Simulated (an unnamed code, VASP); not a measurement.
# AlAs: VASP beside the unnamed code

Aim: how closely do two programs agree when they are given the same cell, functional and k mesh?

Main program and level: unnamed code; plane waves, with VASP 6.6.1 beside it; single point at PBEsol.

### Step 1. Set-up

Symmetry: F-43m, No. 216, cubic system. The conventional cell has a = 5.661 Å, b = 5.661 Å, c = 5.661 Å, α = 90.00°, β = 90.00°, γ = 90.00°. As has 4 Al at 2.45 Å nearest. Nearest to Al lie 4 As at 2.45 Å. Farther neighbours are not listed.

### Step 2. The unnamed code: single point, PBEsol

The unnamed code runs on its default PAW (the set named soft_2) files.

A single point gives forces, pressure and levels at one fixed geometry, so differences don't come from the geometry; what else differs is listed under the comparison.

input.yaml reads:

```yaml
crystal:
  lattice:
    - [0.0, 2.8304, 2.8304]
    - [2.8304, 0.0, 2.8304]
    - [2.8304, 2.8304, 0.0]
  atoms:
    - { symbol: As, position: [0.75, 0.75, 0.75] }
    - { symbol: Al, position: [0.0, 0.0, 0.0] }
hamiltonian:
  xc: pbesol
  pseudopotentials: { kind: paw }
kpoints:
  mp_grid: { grid: [6, 6, 6] }
scf:
  occupations: { method: gaussian, width: 0.05 }
  n_extra_bands: 4
output:
  forces: true
  stress: true
  eigenvalues: true
```

Started as:

```console
$ dft run input.yaml --threads 2 --pin off --max-ram 4608MiB --backend cpu --events-out ev --progress --plain --runs-dir out
```

Numbers of over 12 decimals in the logs are rounded to 6 here.

Log:

```text
scf.n_extra_bands = 4 over 9 filled bands (N_el = 18.0): the run solves 13 bands
Engine: dft, aarch64-unknown-linux-gnu
Pseudopotentials: kind: paw
Pseudopotential: As, paw, valence charge 15, recommended cutoff 420 eV (normal), As.paw
Pseudopotential: Al, paw, valence charge 3, recommended cutoff 420 eV (normal), Al.paw
Functional definition: PBEsol
  exchange = pbesol_x
  correlation = pbesol_c
Crystal: 2 atoms, lattice volume = 45.350 Å³
Basis set: ecut = 420 eV, 893 PW (Γ), exchange–correlation on 54×54×54 points (8 copies of the dense FFT grid, shifted against one another)
Bands: 13, of which v1, the nominal top of the filled ones, is band 9 counted from 1 (8 counted from 0)
Symmetry: 24 space group operations
Space group: F-43m (ITA 216), of the structure as read, at distance tolerance 3.6e-5 Å
k-points: 16 of 216 (time reversal used)
Non-local potential: As, projectors of the file, l = 0: 2, l = 1: 2, l = 2: 3, l = 3: 1
Non-local potential: Al, projectors of the file, l = 0: 2, l = 1: 2, l = 2: 1
PAW form: soft (Blöchl's): semilocal exchange-correlation on the pseudo side does not see the compensation charge
PAW frozen core: As, regenerated for the run's functional, and the local potential with it (the file was generated under x = pbe(κ = 0.804, μ = 0.219515), c = pbe(β = 0.066725))
PAW frozen core: Al, regenerated for the run's functional, and the local potential with it (the file was generated under x = pbe(κ = 0.804, μ = 0.219515), c = pbe(β = 0.066725))
PAW one-centre angular grid: As, 590 points (default); XC on 64 Gauss nodes
PAW one-centre angular grid: Al, 110 points (default); XC on 64 Gauss nodes
Initial density: superposition of atomic densities (neutral atoms: chi_scale 0, normalization atom), corrected by the library's trained network
Initial wavefunctions: pseudopotential atomic-orbital guess
Functional: x = pbesol(κ = 0.804, μ = 0.123457), c = pbesol(β = 0.046)
SCF iter   1: F=—  HF=-5338.431958 eV  |F-HF|=—  |Δ(HF+E_count)|=         —  Δρ=2.48e-3  dr2=4.85e-3  ethr=1.77e-3  ⟨swp⟩=5.3  Hψ=1247  notcnv=0
preconditioner: auto → none  [insulator: Δε(μ)=1.292 eV  Ē_g=9.855 eV  σ=0.050 eV  W_gap=1.00  n_scr=14 (ndim 8)  ℏωp=15.6 eV  f_vac=0.006  D(μ)=0.00/eV (n_scr^D=0)  ε∞_Penn≈3.5]
SCF iter   2: F=—  HF=-5338.430441 eV  |F-HF|=—  |Δ(HF+E_count)|=   1.52e-3  Δρ=1.02e-3  dr2=4.79e-4  ethr=2.69e-5  ⟨swp⟩=2.5  Hψ=476  notcnv=0
SCF iter   3: F=—  HF=-5338.430446 eV  |F-HF|=—  |Δ(HF+E_count)|=   5.65e-6  Δρ=3.11e-4  dr2=4.09e-5  ethr=2.66e-6  ⟨swp⟩=1.9  Hψ=264  notcnv=0
SCF iter   4: F=—  HF=-5338.430425 eV  |F-HF|=—  |Δ(HF+E_count)|=   2.09e-5  Δρ=7.16e-5  dr2=1.27e-6  ethr=2.27e-7  ⟨swp⟩=2.5  Hψ=287  notcnv=0
SCF iter   5: F=—  HF=-5338.430426 eV  |F-HF|=—  |Δ(HF+E_count)|=   6.82e-7  Δρ=8.32e-6  dr2=2.07e-8  ethr=7.05e-9  ⟨swp⟩=2.0  Hψ=341  notcnv=0
SCF iter   6: F=-5338.430426 eV  HF=-5338.430426 eV  |F-HF|=7.26e-9  |Δ(HF+E_count)|=   5.81e-8  Δρ=3.18e-6  dr2=3.07e-9  ethr=1.15e-10  ⟨swp⟩=4.0  Hψ=614  notcnv=0
SCF 1 converged in 6 iterations: F = -5338.430426 eV  dr2 = 3.07e-9
  greatest PAW one-centre occupation: 0.999 electrons in one spin orbital (limit 2), on the As atom at site 0 (counted from 0), in its partial waves of l = 2
SCF converged after 6 iterations
Free energy (F): -5338.430426 eV
Harris-Foulkes:  -5338.430426 eV  (|F-HF|=7.26e-9)
Internal energy: -5338.430426 eV  (E = F + TS)
E sigma→0 (E₀):  -5338.430426 eV
Fermi energy:    6.941681 eV
--- Per-component energies (eV) ---
  E_band       = -268.342180
  E_kinetic    = 126.800938
  E_local      = -2116.176654  (includes V_loc(G=0)·N_el)
  E_nonlocal   = -657.629064
  E_hartree    = 1130.237616
  E_xc         = -118.037409
  E_vxc        = -108.409359  (∫ρ·V_xc dr)
  E_paw        = -2248.275366  (= ΣΔE_a)
  E_vpaw       = 226.594226  (= ΣTr[D̂ρ^β])
  E_aug_tail   = 0.000005  (compensation charges beyond the density's cutoff)
  E_ewald      = -1456.336059
  E_core_change = 0.985568  (= ΣΔE_core)
  E_smearing   = -0.000000  (= −TS)
  E_closure    = 0.000000  (closes the sum)
  Σ components = -5338.430426   (vs F -5338.430426, Δ=0.00e0)
--- Forces (eV/Å), atoms counted from 1 ---
  atom   1  As     0.00000000    -0.00000000     0.00000000
  atom   2  Al    -0.00000000     0.00000000     0.00000000
  max |Σ_I F_I| component: 1.90e-16 eV/Å
--- Stress (GPa, compression-positive) ---
        0.555695       0.000000      -0.000000
        0.000000       0.555695       0.000000
       -0.000000       0.000000       0.555695
  P = ⅓ Tr σ = 0.5557 GPa (5.557 kbar)
--- Band table (eV; the first three rows and the last of 16) ---
  k-point 0: bands = [... 5 lower, -5.6094, 6.2785, 6.2785, 6.2785, 8.2391, 10.5484, 10.5484, 10.5484]
  k-point 1: bands = [... 5 lower, -5.3408, 4.1630, 6.0156, 6.0156, 9.0396, 10.9833, 10.9833, 11.4174]
  k-point 2: bands = [... 5 lower, -4.6610, 1.7653, 5.6162, 5.6162, 8.5840, 11.1061, 11.1061, 13.6596]
  k-point 15: bands = [... 5 lower, -3.6151, 1.0884, 3.3187, 3.5660, 9.3593, 10.3406, 13.3401, 14.0628]
```

Wall time 0.77 s (2 threads of Arm Neoverse V2, shared host); peak memory 0.28 GiB.

The run ends at a pressure of 0.56 GPa.

### Step 3. VASP: single point, PBEsol

The same cell, functional, mesh and smearing now go to VASP, with its own data sets and cutoff.

Lines of VASP's logs that name or quote its potential files are left out.

INCAR reads:

```
SYSTEM = AlAs
PREC = Accurate
ENCUT = 400
EDIFF = 1E-05
NELM = 100
ISMEAR = 0
SIGMA = 0.05
LREAL = .FALSE.
ALGO = Normal
GGA = PS
NBANDS = 10
LORBIT = 11
LWAVE = .FALSE.
LCHARG = .FALSE.
KPAR = 4
```

POSCAR reads:

```
AlAs
1.0
    0.0000000000      2.8304000000      2.8304000000
    2.8304000000      0.0000000000      2.8304000000
    2.8304000000      2.8304000000      0.0000000000
As Al
1 1
Direct
    0.7500000000      0.7500000000      0.7500000000
    0.0000000000      0.0000000000      0.0000000000
```

KPOINTS reads:

```
Automatic mesh
0
Gamma
6 6 6
0 0 0
```

Potentials, in the order of the species: As and Al (PBE family, release 64).

Started as:

```console
$ mpirun -np 4 vasp_std
```

Log:

```text
[banner, memory and clock lines left out]
running    4 mpi-ranks, on    1 nodes
 distrk:  each k-point on    1 cores,    4 groups
 distr:  one band on    1 cores,    1 groups

 POSCAR found type information on POSCAR AsAl
 POSCAR found :  2 types and       2 ions
|                                                                             |
|               ----> ADVICE to this user running VASP <----                  |
|                                                                             |
|     You enforced a specific xc type in the INCAR file but a different       |
|     [... a line on the potential file left out ...]
|     I HOPE YOU KNOW WHAT YOU ARE DOING!                                     |
|                                                                             |

 LDA part: xc-table for (Slater+PW92), standard interpolation
 POSCAR, INCAR and KPOINTS ok, starting setup
 FFT: planning ... GRIDC
 FFT: planning ... GRID_SOFT
 FFT: planning ... GRID
 WAVECAR not read
 entering main loop
       N       E                     dE             d eps       ncg     rms          rms(c)
DAV:   1     0.115721409775E+02    0.11572E+02   -0.27692E+03   328   0.495E+02
DAV:   2    -0.955487970635E+01   -0.21127E+02   -0.19790E+02   428   0.819E+01
DAV:   3    -0.103196476995E+02   -0.76477E+00   -0.76413E+00   426   0.165E+01
DAV:   4    -0.103232809717E+02   -0.36333E-02   -0.36331E-02   388   0.136E+00
DAV:   5    -0.103233338326E+02   -0.52861E-04   -0.52861E-04   398   0.157E-01    0.328E+00
DAV:   6    -0.101003124012E+02    0.22302E+00   -0.36657E-01   340   0.234E+00    0.187E+00
DAV:   7    -0.100523978403E+02    0.47915E-01   -0.18042E-01   366   0.175E+00    0.655E-01
DAV:   8    -0.100506693686E+02    0.17285E-02   -0.11245E-02   344   0.529E-01    0.927E-02
DAV:   9    -0.100506923973E+02   -0.23029E-04   -0.48403E-04   354   0.127E-01    0.457E-02
DAV:  10    -0.100507411967E+02   -0.48799E-04   -0.61229E-05   384   0.459E-02    0.647E-03
DAV:  11    -0.100507427625E+02   -0.15658E-05   -0.46016E-06   214   0.112E-02
   1 F= -.10050743E+02 E0= -.10050743E+02  d E =-.172493E-13
```

Hardware: 4 MPI ranks of Intel Xeon 6975P-C (Granite Rapids), shared host.

Parts of OUTCAR (step 3):

```text
ion  position               nearest neighbor table
   1  0.750  0.750  0.750-   2 2.45   2 2.45   2 2.45   2 2.45
   2  0.000  0.000  0.000-   1 2.45   1 2.45   1 2.45   1 2.45

  LATTYP: Found a face centered cubic cell.
 ALAT       =     5.6608000000

 Subroutine GETGRP returns: Found 24 space group operations
 (whereof 24 operations were pure point group operations)

The static configuration has the point symmetry T_d .

 Found     16 irreducible k-points:

   k-points           NKPTS =     16   k-points in BZ     NKDIM =     16   number of bands    NBANDS=     10

   dimension x,y,z NGX =    28 NGY =   28 NGZ =   28
   dimension x,y,z NGXF=    56 NGYF=   56 NGZF=   56

   ENCUT  =  400.0 eV  29.40 Ry    5.42 a.u.   6.53  6.53  6.53*2*pi/ulx,y,z

   NELECT =       8.0000    total number of electrons

 k-points in reciprocal lattice and weights: Automatic mesh
   0.00000000  0.00000000  0.00000000       0.005
   0.16666667  0.00000000  0.00000000       0.037
   0.33333333  0.00000000  0.00000000       0.037
   0.50000000  0.00000000  0.00000000       0.019
   0.16666667  0.16666667  0.00000000       0.028
   0.33333333  0.16666667  0.00000000       0.111
   0.50000000  0.16666667  0.00000000       0.111
  -0.33333333  0.16666667  0.00000000       0.111
  -0.16666667  0.16666667  0.00000000       0.056
[...]
-0.33333333  0.33333333  0.16666667       0.111
  -0.33333333  0.50000000  0.16666667       0.056

 average (electrostatic) potential at core
       1 -49.4061       2 -75.9455

 E-fermi :   4.0518

 k-point     1 :       0.0000    0.0000    0.0000
  band No.  band energies     occupation
      1      -8.0804      2.00000
      2       3.8076      2.00000
      3       3.8076      2.00000
      4       3.8076      2.00000
      5       5.7853      0.00000
      6       8.0657      0.00000
      7       8.0657      0.00000
      8       8.0657      0.00000
      9      12.5149      0.00000
    ...

 k-point     2 :       0.1667    0.0000    0.0000
  band No.  band energies     occupation
      1      -7.8110      2.00000
      2       1.6901      2.00000
      3       3.5435      2.00000
      4       3.5435      2.00000
      5       6.5735      0.00000
      6       8.5019      0.00000
      7       8.5019      0.00000
      8       8.9466      0.00000
      9      11.9822      0.00000
    ...

 k-point     3 :       0.3333    0.0000    0.0000
  band No.  band energies     occupation
      1      -7.1285      2.00000
      2      -0.7143      2.00000
      3       3.1425      2.00000
      4       3.1425      2.00000
      5       6.1130      0.00000
      6       8.6241      0.00000
      7       8.6242      0.00000
      8      11.1890      0.00000
      9      12.7987      0.00000
    ...

  Total        0.2372697      0.2372697      0.2372697      0.0000000      0.0000000     -0.0000000
  in kB        8.3826117      8.3826117      8.3826117      0.0000000      0.0000000     -0.0000000
  external PRESSURE =       8.3826117 kB  Pullay stress =       0.0000000 kB

  energy-cutoff  :      400.00
  volume of cell :       45.35
      direct lattice vectors                 reciprocal lattice vectors
     0.000000000  2.830400000  2.830400000    -0.176653477  0.176653477  0.176653477
     2.830400000  0.000000000  2.830400000     0.176653477 -0.176653477  0.176653477
     2.830400000  2.830400000  0.000000000     0.176653477  0.176653477 -0.176653477

 POSITION                                       TOTAL-FORCE (eV/Angst)
 -----------------------------------------------------------------------------------
      4.24560      4.24560      4.24560        -0.000000     -0.000000     -0.000000
      0.00000      0.00000      0.00000         0.000000      0.000000      0.000000
 -----------------------------------------------------------------------------------
    total drift:                               -0.000000     -0.000000     -0.000000

  FREE ENERGIE OF THE ION-ELECTRON SYSTEM (eV)
  ---------------------------------------------------
  free  energy   TOTEN  =       -10.0507427625 eV

  energy  without entropy=      -10.0507427625  energy(sigma->0) =      -10.05074276

 total charge
# of ion       s       p       d       tot
------------------------------------------
    1        1.196   1.686   0.024   2.906
    2        0.402   0.369   0.000   0.771
--------------------------------------------------
tot          1.597   2.056   0.024   3.677

[... 3 further parts left out ...]
```

The run ends at a pressure of 0.84 GPa.

### Step 4. Comparison

Known differences besides the PAW data sets themselves: the data sets hold 18 valence electrons in the unnamed code (default PAW (the set named soft_2) files) and 8 in VASP; the cutoff is 420 eV in the unnamed code and 400 eV in VASP; the unnamed code makes its cores anew for this functional, VASP keeps those of its PBE data sets; VASP leaves aspherical gradient terms in its spheres out (LASPH is not set), the unnamed code keeps them. Total energies have different zeros and are not compared.

Compared:

| quantity | unnamed code | VASP | difference |
| --- | --- | --- | --- |
| pressure (GPa) | 0.56 | 0.84 | -0.28 |
| gap on the k mesh (eV) | 1.326 | 1.315 | +0.012 |

### Step 5. Outcome

| Quantity | Value |
| --- | --- |
| difference in gap on the k mesh (single point, PBEsol) | 0.012 eV |

What this shows: The difference in gap on the k mesh is 0.012 eV (single point, PBEsol), within the 0.08 eV picked in this series as the mark of a large difference. How closely two codes agree says nothing of how well the functional describes the real material.

[Lines on the potential files, build, host, timing and source positions are cut from VASP's logs without a mark.]

[Logs are printed without paths, hosts, clocks, repeated set-up lines and the standing remarks that a program may print on its own settings, such as how far it seeks lower states.]

[Hosts, paths, dates, database ids (printed as entryN), source tags and the programs' standing remarks are cut or masked in the printed files.]
